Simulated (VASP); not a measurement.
# TiHg (P2/m) in VASP: single point with r2SCAN

Aim: the single point of TiHg with r2SCAN.

All numbers are computed with VASP 6.6.1; they aren't measurements. Logs are shortened: lines on timing, memory, paths and dates and some standing lists are left out, and cuts for length are marked.

### 1 The cell of the first run

It takes space group P2/m (No. 10, monoclinic). Conventional cell: a = 2.985 Å, b = 2.985 Å, c = 4.116 Å, α = 90.00°, β = 93.43°, γ = 90.00°. Within 3.8 Å of Ti (site symmetry 2/m) lie 8 Hg at 2.88 to 3.01 Å and 4 Ti at 2.98 Å. Within 3.8 Å of Hg (site symmetry 2/m) lie 8 Ti at 2.88 to 3.01 Å and 4 Hg at 2.98 Å.

### 2 Single point, r2SCAN (shear of c along a, cell held: +6.0 %)

The input, POSCAR:

```
TiHg
1.0
    2.9849054884      0.0000000000      0.0000000000
    0.0000000000      2.9849054884      0.0000000000
    0.2465173528      0.0000000000      4.1086225470
Ti Hg
1 1
Direct
    0.5000000000      0.5000000000      0.5000000000
    0.0000000000      0.0000000000      0.0000000000
```

The input, INCAR.step1:

```
SYSTEM = TiHg
PREC     = Accurate       ! precision mode
ENCUT    = 550            ! plane-wave cutoff, eV
ISMEAR   = 0              ! smearing method
SIGMA    = 0.1            ! smearing width, eV
LREAL    = .FALSE.        ! projectors in reciprocal space
LASPH    = .TRUE.         ! aspherical terms in the spheres
NELM     = 120            ! most SCF steps
NBANDS   = 19             ! bands
GGA      = PE             ! functional
ALGO     = Normal         ! electronic algorithm
EDIFF    = 1E-5           ! SCF threshold, eV
LWAVE    = .TRUE.         ! write WAVECAR
LCHARG   = .FALSE.        ! write CHGCAR
GGA_COMPAT= .FALSE.
```

The input, INCAR.step2:

```
SYSTEM = TiHg
PREC     = Accurate       ! precision mode
ENCUT    = 550            ! plane-wave cutoff, eV
EDIFF    = 1E-6           ! SCF threshold, eV
ISMEAR   = 0              ! smearing method
SIGMA    = 0.1            ! smearing width, eV
LREAL    = .FALSE.        ! projectors in reciprocal space
LASPH    = .TRUE.         ! aspherical terms in the spheres
NELM     = 120            ! most SCF steps
ALGO     = Normal         ! electronic algorithm
ISIF     = 2              ! what is computed and relaxed
LWAVE    = .FALSE.        ! write WAVECAR
LCHARG   = .FALSE.        ! write CHGCAR
METAGGA  = R2SCAN         ! meta-GGA
LMIXTAU  = .TRUE.       
NBANDS   = 19             ! bands
ISTART   = 1            
GGA_COMPAT= .FALSE.
```

The input, KPOINTS:

```
regular mesh
0
G
  14 14 10
  0 0 0
```

Potentials or basis: VASP PAW PBE potentials, release 64 (Ti_sv, Hg).

Launch:

```console
cat potpaw_PBE.64/Ti_sv/POTCAR potpaw_PBE.64/Hg/POTCAR > POTCAR
cp INCAR.step1 INCAR
mpirun -np 1 vasp_std > vasp.out
cp INCAR.step2 INCAR
mpirun -np 1 vasp_std > vasp.out
```

OUTCAR:

```text
SYSTEM = TiHg
   PREC = Accurate
   ENCUT = 550
   EDIFF = 1E-6
   ISMEAR = 0
   LREAL = .FALSE.
   LASPH = .TRUE.
   NELM = 120
   ISIF = 2
   METAGGA = R2SCAN
   ISTART = 1

 ion  position               nearest neighbor table
   1  0.500  0.500  0.500-   2 2.88   2 2.88   2 2.88   2 2.88   2 3.01   2 3.01   2 3.01   2 3.01

   2  0.000  0.000  0.000-   1 2.88   1 2.88   1 2.88   1 2.88   1 3.01   1 3.01   1 3.01   1 3.01

  LATTYP: Found a simple monoclinic cell.
 ALAT       =     2.9849054884
 B/A-ratio  =     1.0000000000
 C/A-ratio  =     1.3789419597
 COS(beta)  =    -0.0598922907

  Lattice vectors:

 A1 = (   2.9849054884,   0.0000000000,   0.0000000000)
 A2 = (   0.0000000000,  -2.9849054884,   0.0000000000)
 A3 = (  -0.2465173528,   0.0000000000,  -4.1086225470)

Analysis of symmetry for initial positions (statically):
=====================================================================
 Subroutine PRICEL returns:
 Original cell was already a primitive cell.

 Routine SETGRP: Setting up the symmetry group for a
 simple monoclinic supercell.

 Subroutine GETGRP returns: Found  4 space group operations
 (whereof  4 operations were pure point group operations)
 out of a pool of  4 trial point group operations.

The static configuration has the point symmetry C_2h.

Analysis of symmetry for dynamics (positions and initial velocities):
=====================================================================
 Subroutine PRICEL returns:
 Original cell was already a primitive cell.

 Routine SETGRP: Setting up the symmetry group for a
 simple monoclinic supercell.

 Subroutine GETGRP returns: Found  4 space group operations
 (whereof  4 operations were pure point group operations)
 out of a pool of  4 trial point group operations.

The dynamic configuration has the point symmetry C_2h.

 Subroutine INISYM returns: Found  4 space group operations
 (whereof  4 operations are pure point group operations),
 and found     1 'primitive' translations

----------------------------------------------------------------------------------------

                                     Primitive cell

  volume of cell :      36.6064

  direct lattice vectors                    reciprocal lattice vectors
     2.984905488  0.000000000  0.000000000     0.335018983  0.000000000 -0.020101139
     0.000000000  2.984905488  0.000000000     0.000000000  0.335018983  0.000000000
     0.246517353  0.000000000  4.108622547     0.000000000  0.000000000  0.243390574

  length of vectors
     2.984905488  2.984905488  4.116011424     0.335621475  0.335018983  0.243390574

[... 80 lines left out ...]
   EDIFF  = 0.1E-05   stopping-criterion for ELM
   LREAL  =      F    real-space projection
   EDIFFG = 0.1E-04   stopping-criterion for IOM
   NSW    =      0    number of steps for IOM
   IBRION =     -1    ionic relax: 0-MD 1-quasi-New 2-CG
   NFREE  =      0    steps in history (QN), initial steepest desc. (CG)
   ISIF   =      2    stress and relaxation
   ISYM   =      2    0-nonsym 1-usesym 2-fastsym
   POTIM  = 0.5000    time-step for ionic-motion
   TEBEG  =    0.0;   TEEND  =   0.0 temperature during run
   PSTRESS=    0.0 pullay stress
   NELECT =      24.0000    total number of electrons
   NUPDOWN=      -1.0000    fix difference up-down
   EMIN   =  10.00;   EMAX   =-10.00  energy-range for DOS
   EFERMI =   0.00;   METHOD = LEGACY
   ISMEAR =     0;   SIGMA  =   0.10  broadening in eV -4-tet -1-fermi 0-gaus
   EFERMI_NEDOS =   21; number of points for ismear=-14 and -15
   IALGO  =     38    algorithm
   IMIX   =      4    mixing-type and parameters
     AMIX     =   0.40;   BMIX     =  1.00
     AMIX_MAG =   1.60;   BMIX_MAG =  1.00
  volume/ion in A,a.u.               =      18.30       123.52
  Fermi-wavevector in a.u.,A,eV,Ry     =   1.422196  2.687561 27.519706  2.022641
  Thomas-Fermi vector in A             =   2.542925
   LORBIT       =      0    0 simple, 1 ext, 2 COOP (PROOUT), +10 PAW based schemes
   METAGGA = R2SCAN    functional components
   LHFCALC =     F    Hartree Fock is set to
   AEXX    =    0.0000 exact exchange contribution
   IVDW    =     0    specifies the selected vdW correction
   LEPSILON=     F    determine dielectric tensor
   LRPA    =     F    only Hartree local field effects (RPA)
 non-spin polarized calculation
 Gauss-broadening in eV      SIGMA  =   0.10
  energy-cutoff  :      550.00
  volume of cell :       36.61
 maximum number of plane-waves:      1090
   NGX = 11   NGY = 11   NGZ = 15

 number of electron      23.9999996 magnetization

 Free energy of the ion-electron system (eV)
  ---------------------------------------------------
  ext. energy  EPLUGINS =         0.00000000
  ---------------------------------------------------
  free energy    TOTEN  =       -62.38164001 eV

  energy without entropy =      -62.37131897  energy(sigma->0) =      -62.37647949

 E-fermi :   6.4221     XC(G=0): -12.7377

 val. band max:        6.4203926538   @ k =   0.2857   0.1429   0.2000
 cond. band min:       6.4226865899   @ k =   0.4286   0.4286  -0.0000
 fundamental gap:      0.0022939360
 Fermi energy:         6.4221116439

 k-point     1 :       0.0000    0.0000    0.0000
  band No.  band energies     occupation
      1     -53.0511      2.00000
      2     -28.4551      2.00000
      3     -28.0207      2.00000
      4     -28.0151      2.00000
      5      -3.4839      2.00000
      6      -2.6735      2.00000
[... 505 lines left out ...]
      6      -1.9474      2.00000
[... 11 lines left out ...]
     18      15.2941      0.00000
     19      16.9879      0.00000

 [... further k-points ...]

------------------------ aborting loop because EDIFF is reached ----------------------------------------

  FORCE on cell =-STRESS in cart. coord.  units (eV):
  Direction    XX          YY          ZZ          XY          YZ          ZX
  --------------------------------------------------------------------------------------
  -------------------------------------------------------------------------------------
  Total        0.2181216      0.3205261      0.3238473      0.0000000      0.0000000     -1.0796014
  in kB        9.5466689     14.0286711     14.1740320      0.0000000      0.0000000    -47.2516087
  external PRESSURE =      12.5831240 kB  Pullay stress =       0.0000000 kB

 VOLUME and BASIS-vectors are now :
 -----------------------------------------------------------------------------
  energy-cutoff  :      550.00
  volume of cell :       36.61
      direct lattice vectors                 reciprocal lattice vectors
     2.984905488  0.000000000  0.000000000     0.335018983  0.000000000 -0.020101139
     0.000000000  2.984905488  0.000000000     0.000000000  0.335018983  0.000000000
     0.246517353  0.000000000  4.108622547     0.000000000  0.000000000  0.243390574

 POSITION                                       TOTAL-FORCE (eV/Angst)
 -----------------------------------------------------------------------------------
      1.61571      1.49245      2.05431        -0.000000      0.000000      0.000000
      0.00000      0.00000      0.00000         0.000000      0.000000      0.000000
 -----------------------------------------------------------------------------------
    total drift:                               -0.000000      0.000000     -0.000000

  FREE ENERGIE OF THE ION-ELECTRON SYSTEM (eV)
  ---------------------------------------------------
  free  energy   TOTEN  =       -62.3816400072 eV

  energy  without entropy=      -62.3713189748  energy(sigma->0) =      -62.37647949
```

OSZICAR.step1:

```text
N       E                     dE             d eps       ncg     rms          rms(c)
DAV:   1     0.244489452565E+03    0.24449E+03   -0.13444E+04 22040   0.152E+03
DAV:   2     0.740235968733E+01   -0.23709E+03   -0.23059E+03 22065   0.410E+02
DAV:   3    -0.863365233455E+01   -0.16036E+02   -0.15829E+02 36083   0.992E+01
DAV:   4    -0.914777427181E+01   -0.51412E+00   -0.50933E+00 25617   0.142E+01
DAV:   5    -0.915937937237E+01   -0.11605E-01   -0.11603E-01 25586   0.198E+00    0.987E+00
DAV:   6    -0.810553791038E+01    0.10538E+01   -0.39188E+00 23428   0.194E+01    0.372E+00
DAV:   7    -0.801476747809E+01    0.90770E-01   -0.61419E-01 24628   0.711E+00    0.367E+00
DAV:   8    -0.799186846641E+01    0.22899E-01   -0.94593E-02 24486   0.281E+00    0.158E+00
DAV:   9    -0.799024901908E+01    0.16194E-02   -0.11781E-02 25070   0.114E+00    0.156E-01
DAV:  10    -0.799040250210E+01   -0.15348E-03   -0.10556E-03 30859   0.276E-01    0.829E-02
DAV:  11    -0.799039772673E+01    0.47754E-05   -0.25753E-04 24611   0.141E-01    0.175E-02
DAV:  12    -0.799039582304E+01    0.19037E-05   -0.23881E-05 19284   0.528E-02
   1 F= -.79903958E+01 E0= -.79840077E+01  d E =-.127763E-01
```

Run time: 11 min. Hardware: 1 thread of Oxide Virtual Turin-like, shared host; peak memory 0.49 GiB.

Results:

```yaml
Free_energy: -62.3816 eV
Pressure: 1.3 GPa
Band_gap_on_the_k_mesh: zero (bands 12 and 13 overlap by 1.15 eV)
```

Levels at points of the mesh, in eV from the Fermi level:
```csv
k point,band 9,band 10,band 11,band 12,band 13,band 14,band 15,band 16
"(0.00, 0.00, 0.00)",-7.38,-6.88,-0.57,-0.34,0.88,2.09,2.10,2.89
"(0.50, 0.00, 0.00)",-7.20,-3.87,-3.65,-1.20,-0.37,1.51,1.93,3.77
"(0.00, 0.50, 0.00)",-7.19,-3.88,-3.67,-1.20,-0.39,1.53,1.93,3.77
"(0.50, 0.50, 0.00)",-6.14,-2.10,0.30,0.30,1.19,1.19,1.67,3.34
"(0.00, 0.00, 0.50)",-6.92,-6.87,-5.03,-0.85,0.74,1.39,1.45,2.84
"(0.50, 0.00, 0.50)",-7.32,-3.76,-1.96,-0.86,-0.32,1.95,2.06,2.14
"(0.00, 0.50, 0.50)",-7.22,-3.77,-1.87,-0.99,-0.34,1.95,2.06,2.19
"(0.50, 0.50, 0.50)",-6.14,-2.10,-1.73,-1.72,1.41,1.76,3.34,5.82
```

Caveat: the cell differs from its parent crystal (shear of c along a, cell held: +6.0 %); the PAW data sets were made with another functional, which shifts forces and pressure a little; spin-orbit coupling is left out, which moves the levels of the heavy elements.
